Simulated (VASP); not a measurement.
# GW-BSE spectrum of GaSe, part 2 of 3

Aim: the optical spectrum of GaSe with the electron-hole interaction. The cell has space group P6_3/mmc. The start is a cell from a database of measured crystal structures.

VASP 6.6.1, plane waves and PAW; the level of theory is named at each step.

So far. Step 2 (Ground state): The cell has a gap of 1.18 eV on mesh and path and a pressure of +3.0 GPa, which holds the misfit of the given cell and coordinates with this functional, and any error of cutoff, mesh and data sets. Spin-orbit coupling is left out, which can shift or reorder these edges. Forces of up to 1.2 eV/Å remain in these settings.

The database entry behind the starting cell differs from later determinations by our own check (a about 0.4 % short), so it need not match the best structure at ambient conditions.

### Step 3. Empty bands

Level of this step: PBE; plane waves and PAW (Ga_d_GW, Se_GW) (VASP).

ALGO = Exact makes the empty bands from the converged ground state in one step. LOPTICS writes the k-derivatives of the orbitals (WAVEDER), which give the long-wavelength limit of the screening.

INCAR reads:

```
SYSTEM = GaSe
PREC = Accurate
ENCUT = 430
ISMEAR = 0
SIGMA = 0.01
LREAL = .FALSE.
GGA = PE
NBANDS = 440
ALGO = Exact
NELM = 1
LWAVE = .TRUE.
LCHARG = .FALSE.
LOPTICS = .TRUE.
NEDOS = 1000
CSHIFT = 0.1
```

POSCAR reads:

```
GaSe
1.0
    3.7420000000      0.0000000000      0.0000000000
   -1.8710000000      3.2406670610      0.0000000000
    0.0000000000      0.0000000000     15.9190000000
Ga Se
4 4
Direct
    0.3333333333      0.6666666667      0.1770000000
    0.6666666667      0.3333333333      0.6770000000
    0.3333333333      0.6666666667      0.3230000000
    0.6666666667      0.3333333333      0.8230000000
    0.3333333333      0.6666666667      0.6000000000
    0.6666666667      0.3333333333      0.1000000000
    0.3333333333      0.6666666667      0.9000000000
    0.6666666667      0.3333333333      0.4000000000
```

KPOINTS reads:

```
Automatic mesh
0
Gamma
6 6 1
0 0 0
```

Potentials, in the order of the species: Ga_d_GW and Se_GW (PBE family, release 64).

Command:

```bash
$ mpirun -np 8 vasp_std
```

Output:

```text
[banner, memory and clock lines left out]
running    8 mpi-ranks, on    1 nodes
 distrk:  each k-point on    8 cores,    1 groups
 distr:  one band on    1 cores,    8 groups

 POSCAR found type information on POSCAR GaSe
 POSCAR found :  2 types and       8 ions
 [... a notice as in an earlier step ...]

 LDA part: xc-table for (Slater+PW92), standard interpolation
 found WAVECAR, reading the header
  number of bands has changed, file:    48 present:   440
  trying to continue reading WAVECAR, but it might fail
 POSCAR, INCAR and KPOINTS ok, starting setup
 FFT: planning ... GRIDC
 FFT: planning ... GRID_SOFT
 FFT: planning ... GRID
 reading WAVECAR
 random initialization beyond band           48
 the WAVECAR file was read successfully
 initial charge from wavefunction
 entering main loop
       N       E                     dE             d eps       ncg     rms          rms(c)
DIA:   1    -0.299556868630E+02   -0.29956E+02    0.00000E+00     0   0.000E+00
   1 F= -.29955687E+02 E0= -.29955687E+02  d E =-.425527E-38
 writing wavefunctions
 optical routines
 imaginary and real dielectric function
 recalculating local potential from charge density
 direction            1
 direction            2
 direction            3
```

The job ended after 4.7 min (8 MPI ranks of AMD EPYC 7R43, shared host; peak memory 4.1 GiB).

From OUTCAR (step 3):

```text
 Found      7 irreducible k-points:

   k-points           NKPTS =      7   k-points in BZ     NKDIM =      7   number of bands    NBANDS=    440

   NELECT =      76.0000    total number of electrons

 E-fermi :   3.4266

 k-point     3 :       0.3333    0.0000    0.0000
  band No.  band energies     occupation
    ...
     34       1.2447      2.00000
     35       1.2823      2.00000
     36       1.4966      2.00000
     37       1.8372      2.00000
     38       1.9713      2.00000
     39       4.7397      0.00000
     40       5.2292      0.00000
     41       5.4576      0.00000
     42       5.7205      0.00000
     43       7.3837      0.00000
    ...

  Total        2.4766395      2.4766395      6.0411698      0.0000000     -0.0000000      0.0000000
  in kB       20.5550903     20.5550903     50.1392286      0.0000000     -0.0000000      0.0000000
  external PRESSURE =      30.4164698 kB  Pullay stress =       0.0000000 kB

 POSITION                                       TOTAL-FORCE (eV/Angst)
 -----------------------------------------------------------------------------------
     -0.00000      2.16044      2.81766         0.000000      0.000000     -1.245288
      1.87100      1.08022     10.77716        -0.000000     -0.000000     -1.245288
     -0.00000      2.16044      5.14184         0.000000     -0.000000      1.245288
      1.87100      1.08022     13.10134        -0.000000     -0.000000      1.245288
     -0.00000      2.16044      9.55140        -0.000000     -0.000000      0.242951
      1.87100      1.08022      1.59190         0.000000     -0.000000      0.242951
     -0.00000      2.16044     14.32710         0.000000      0.000000     -0.242951
      1.87100      1.08022      6.36760         0.000000     -0.000000     -0.242951
 -----------------------------------------------------------------------------------
    total drift:                                0.000000     -0.000000      0.000000

  FREE ENERGIE OF THE ION-ELECTRON SYSTEM (eV)
  ---------------------------------------------------
  free  energy   TOTEN  =       -29.9556868630 eV

  energy  without entropy=      -29.9556868630  energy(sigma->0) =      -29.95568686

 plasma frequency squared (from intraband transitions) (eV^2)
  --------------------------------------------------------------------------------------
       0.000       0.000       0.000
      -0.000       0.000      -0.000
       0.000      -0.000       0.000

[... 14 parts as in an earlier step ...]
```

The gap is read on the k-mesh alone, so it is an upper bound where the band edges lie off the mesh.

A gap read on the k-mesh alone can miss the band edges.

Numbers from this step:

```
gap on the k-mesh              : 1.184 eV
least direct gap on the k-mesh : 1.184 eV
```

WAVECAR now holds 440 bands for 76 electrons. Its independent-particle dielectric tensor has xx, yy, zz = 10.0, 10.0, 11.2 on this mesh, which isn't tested for convergence in mesh or bands and lacks local fields.

### Step 4. G0W0

This step: G0W0 on PBE; plane waves and PAW (Ga_d_GW, Se_GW) (VASP 6.6.1).

One pass of GW corrects the levels to first order, with G and W from the starting orbitals. LWAVE keeps the quasiparticle levels in WAVECAR, and the W files hold the screened interaction for the next step.

INCAR reads:

```
SYSTEM = GaSe
PREC = Accurate
ENCUT = 430
ISMEAR = 0
SIGMA = 0.01
LREAL = .FALSE.
GGA = PE
NBANDS = 440
ALGO = EVGW0
NELMGW = 1
ENCUTGW = 100
NOMEGA = 48
PRECFOCK = Fast
NBANDSGW = 48
LWAVE = .TRUE.
LCHARG = .FALSE.
```

POSCAR is that of step 3.

KPOINTS is that of step 3.

Command:

```bash
$ mpirun -np 8 vasp_std
```

Output:

```text
[banner, memory and clock lines left out]
running    8 mpi-ranks, on    1 nodes
 distrk:  each k-point on    8 cores,    1 groups
 distr:  one band on    1 cores,    8 groups

 POSCAR found type information on POSCAR GaSe
 POSCAR found :  2 types and       8 ions
 [... a notice as in an earlier step ...]

|                                                                             |
|           W    W    AA    RRRRR   N    N  II  N    N   GGGG   !!!           |
|           W    W   A  A   R    R  NN   N  II  NN   N  G    G  !!!           |
|           W    W  A    A  R    R  N N  N  II  N N  N  G       !!!           |
|           W WW W  AAAAAA  RRRRR   N  N N  II  N  N N  G  GGG   !            |
|           WW  WW  A    A  R   R   N   NN  II  N   NN  G    G                |
|           W    W  A    A  R    R  N    N  II  N    N   GGGG   !!!           |
|                                                                             |
|     The default for ENCUTGWSOFT is different in this version of VASP.       |
|     please manually set ENCUTGWSOFT =100 in the INCAR file.                 |
|                                                                             |

 LDA part: xc-table for (Slater+PW92), standard interpolation
 found WAVECAR, reading the header
 POSCAR, INCAR and KPOINTS ok, starting setup
 FFT: planning ... GRIDC
 FFT: planning ... GRID_SOFT
 FFT: planning ... GRID
 reading WAVECAR
 the WAVECAR file was read successfully
 initial charge from wavefunction
 available memory per node:     77.89 GB, setting MAXMEM to     79762

 The Fermi energy was updated, please check that it is located mid-gap
 values below the HOMO (VB) or above the LUMO (CB) will cause erroneous energies
 E-fermi :   3.9295

 calculate exact exchange contribution
 the WAVEDER file was read successfully
energies w=
    0.000    0.000    0.514    0.000    1.027    0.000    1.535    0.000
    2.037    0.000    2.533    0.000    3.020    0.000    3.498    0.000
    3.967    0.000    4.428    0.000    4.881    0.000    5.326    0.000
    5.765    0.000    6.198    0.000    6.628    0.000    7.055    0.000
    7.482    0.000    7.909    0.000    8.340    0.000    8.776    0.000
    9.218    0.000    9.670    0.000   10.135    0.000   10.614    0.000
   11.112    0.000   11.633    0.000   12.181    0.000   12.761    0.000
   13.379    0.000   14.044    0.000   14.763    0.000   15.549    0.000
   16.413    0.000   17.376    0.000   18.458    0.000   19.688    0.000
   21.104    0.000   22.758    0.000   24.722    0.000   27.096    0.000
   30.031    0.000   33.754    0.000   38.635    0.000   45.311    0.000
   54.979    0.000   70.193    0.000   97.544    0.000  160.846    0.000
 responsefunction array rank=     456
 LDA part: xc-table for (Slater+PW92), standard interpolation

 min. memory requirement per mpi rank    462.0 MB, per node   3695.9 MB

 allocating   6 responsefunctions rank=   456
 shmem allocating  48 responsefunctions rank=   456
 response function shared by NCSHMEM nodes    1
 Doing            6  frequencies on each core in blocks of           48
NQ=   1    0.0000    0.0000    0.0000,
|.........|.........|.........|.........|.........|.........|.........|.........
 performed       1395000 updates of chi_q(r,r)
 total number of BLAS operations       1706.83 Gflops
NQ=   2    0.1667    0.0000    0.0000,
|.........|.........|.........|.........|.........|.........|.........|.........
 performed       3762000 updates of chi_q(r,r)
 total number of BLAS operations       5095.13 Gflops
NQ=   3    0.3333    0.0000    0.0000,
|.........|.........|.........|.........|.........|.........|.........|.........
 performed       6129000 updates of chi_q(r,r)
 total number of BLAS operations       8811.41 Gflops
NQ=   4    0.5000    0.0000    0.0000,
|.........|.........|.........|.........|.........|.........|.........|.........
 performed       7946000 updates of chi_q(r,r)
 total number of BLAS operations      11756.50 Gflops
NQ=   5    0.1667    0.1667    0.0000,
|.........|.........|.........|.........|.........|.........|.........|.........
 performed      10313000 updates of chi_q(r,r)
 total number of BLAS operations      15372.80 Gflops
NQ=   6    0.3333    0.1667    0.0000,
|.........|.........|.........|.........|.........|.........|.........|.........
 performed      12933000 updates of chi_q(r,r)
 total number of BLAS operations      19431.44 Gflops
NQ=   7    0.3333    0.3333    0.0000,
|.........|.........|.........|.........|.........|.........|.........|.........
 performed      14539000 updates of chi_q(r,r)
 total number of BLAS operations      21931.31 Gflops
 resolving degeneracies of screened two electron integrals

 calculate QP shifts <psi_nk| G(iteration)W_0 |psi_nk>: iteration 1
 writing wavefunctions
 entering main loop
```

It took 15 min on 8 MPI ranks; peak memory 3.9 GiB; 2 h of CPU time.

OUTCAR, selected parts (step 4):

```text
 Found      7 irreducible k-points:

   k-points           NKPTS =      7   k-points in BZ     NKDIM =     36   number of bands    NBANDS=    440

   NELECT =      76.0000    total number of electrons

 E-fermi :   3.9295

 QP shifts <psi_nk| G(iteration)W_0 |psi_nk>: iteration 1
 for sc-GW calculations column KS-energies equals QP-energies in previous step
 and V_xc(KS)=  KS-energies - (<T + V_ion + V_H > + <T+V_H+V_ion>^1  + <V_x>^1)
 k-point   1 :       0.0000    0.0000    0.0000
  band No.  KS-energies  QP-energies   sigma(KS)   V_xc(KS)     V^pw_x(r,r')   Z            occupation Imag(sigma)
    ...
     35       2.2834       1.7499     -13.2216     -12.5149     -14.8174       0.7548       2.0000       0.0752
     36       2.4243       1.9051     -13.2990     -12.6131     -14.8332       0.7570       2.0000       0.0728
     37       2.4243       1.9051     -13.2990     -12.6131     -14.8332       0.7570       2.0000       0.0728
     38       3.3374       2.8188     -12.8451     -12.1628     -14.0662       0.7600       2.0000       0.0624
     39       4.5215       5.0348     -10.3333     -10.9911      -6.8936       0.7803       0.0000      -0.0571
     40       5.5404       6.0363     -10.8097     -11.4535      -7.2334       0.7703       0.0000      -0.0626
     41       5.8170       6.2304      -9.9171     -10.4479      -6.0680       0.7789       0.0000      -0.0720
     42       5.8968       6.3227     -10.0385     -10.5855      -6.2026       0.7785       0.0000      -0.0703
    ...

 k-point   2 :       0.1667    0.0000    0.0000
  band No.  KS-energies  QP-energies   sigma(KS)   V_xc(KS)     V^pw_x(r,r')   Z            occupation Imag(sigma)
    ...
     35       1.8927       1.3287     -13.0379     -12.2868     -14.7227       0.7509       2.0000       0.0780
     36       2.0754       1.5267     -13.1574     -12.4296     -14.7751       0.7540       2.0000       0.0756
     37       2.1097       1.4824     -12.1047     -11.2732     -13.5534       0.7544       2.0000       0.0678
     38       3.0257       2.4926     -12.7420     -12.0403     -14.0157       0.7596       2.0000       0.0633
     39       5.8131       6.3549     -10.8735     -11.5823      -7.2489       0.7645       0.0000      -0.0639
     40       5.8756       6.1368      -9.4475      -9.7848      -5.6262       0.7744       0.0000      -0.0743
     41       6.1531       6.7052     -10.9782     -11.7052      -7.2310       0.7595       0.0000      -0.0689
     42       6.2201       6.5266      -9.7166     -10.1150      -5.8037       0.7694       0.0000      -0.0781
    ...

 k-point   3 :       0.3333    0.0000    0.0000
  band No.  KS-energies  QP-energies   sigma(KS)   V_xc(KS)     V^pw_x(r,r')   Z            occupation Imag(sigma)
    ...
     35       1.2823       0.6772     -12.8327     -12.0188     -14.6958       0.7435       2.0000       0.0853
     36       1.4966       0.9061     -12.9702     -12.1789     -14.7602       0.7462       2.0000       0.0822
     37       1.8372       1.2414     -12.0606     -11.2678     -13.5142       0.7516       2.0000       0.0702
     38       1.9713       1.3606     -12.3079     -11.4964     -13.8023       0.7526       2.0000       0.0703
     39       4.7397       4.8723      -9.0673      -9.2368      -5.5800       0.7825       0.0000      -0.0668
     40       5.2292       5.6484     -10.1836     -10.7257      -6.6428       0.7733       0.0000      -0.0630
     41       5.4576       5.6540      -9.7124      -9.9664      -6.1321       0.7732       0.0000      -0.0692
     42       5.7205       6.2019     -10.4917     -11.1183      -6.7804       0.7683       0.0000      -0.0676
    ...

[... 8 parts as in an earlier step ...]

[... 4 further parts left out ...]
```

This step gave:

| Property | Result |
| --- | --- |
| quasiparticle gap on the mesh | 1.887 eV |
| smallest direct quasiparticle gap on the mesh | 2.216 eV |
| gap of the starting orbitals on the mesh | 1.184 eV |

GW takes the gap from 1.184 to 1.887 eV. The band edges change places after GW: the least gap now runs from band 38 at Γ to band 39 at (0.333, 0.333, 0), while the states that bound the starting gap (band 38 at Γ, band 39 at Γ) lie 2.216 eV apart. Spin-orbit coupling is left out. The value holds for 440 bands, ENCUTGW = 100 eV and this mesh, and isn't shown to be converged in them.

(Part 2 of 3 ends here.)

[Lines on the potential files, build, host, timing and source positions are cut from VASP's logs without a mark.]

[Logs are printed without paths, hosts, clocks, repeated set-up lines and the standing remarks that a program may print on its own settings, such as how far it seeks lower states.]

[Hosts, paths, dates, database ids (printed as entryN), source tags and the programs' standing remarks are cut or masked in the printed files.]

[Pressures printed for these runs are not shown converged in the cutoff: they can be off by several GPa and have the wrong sign.]

[In band tables of VASP the shares of atoms and orbitals are scaled to a sum of 1 inside the atoms' spheres.]
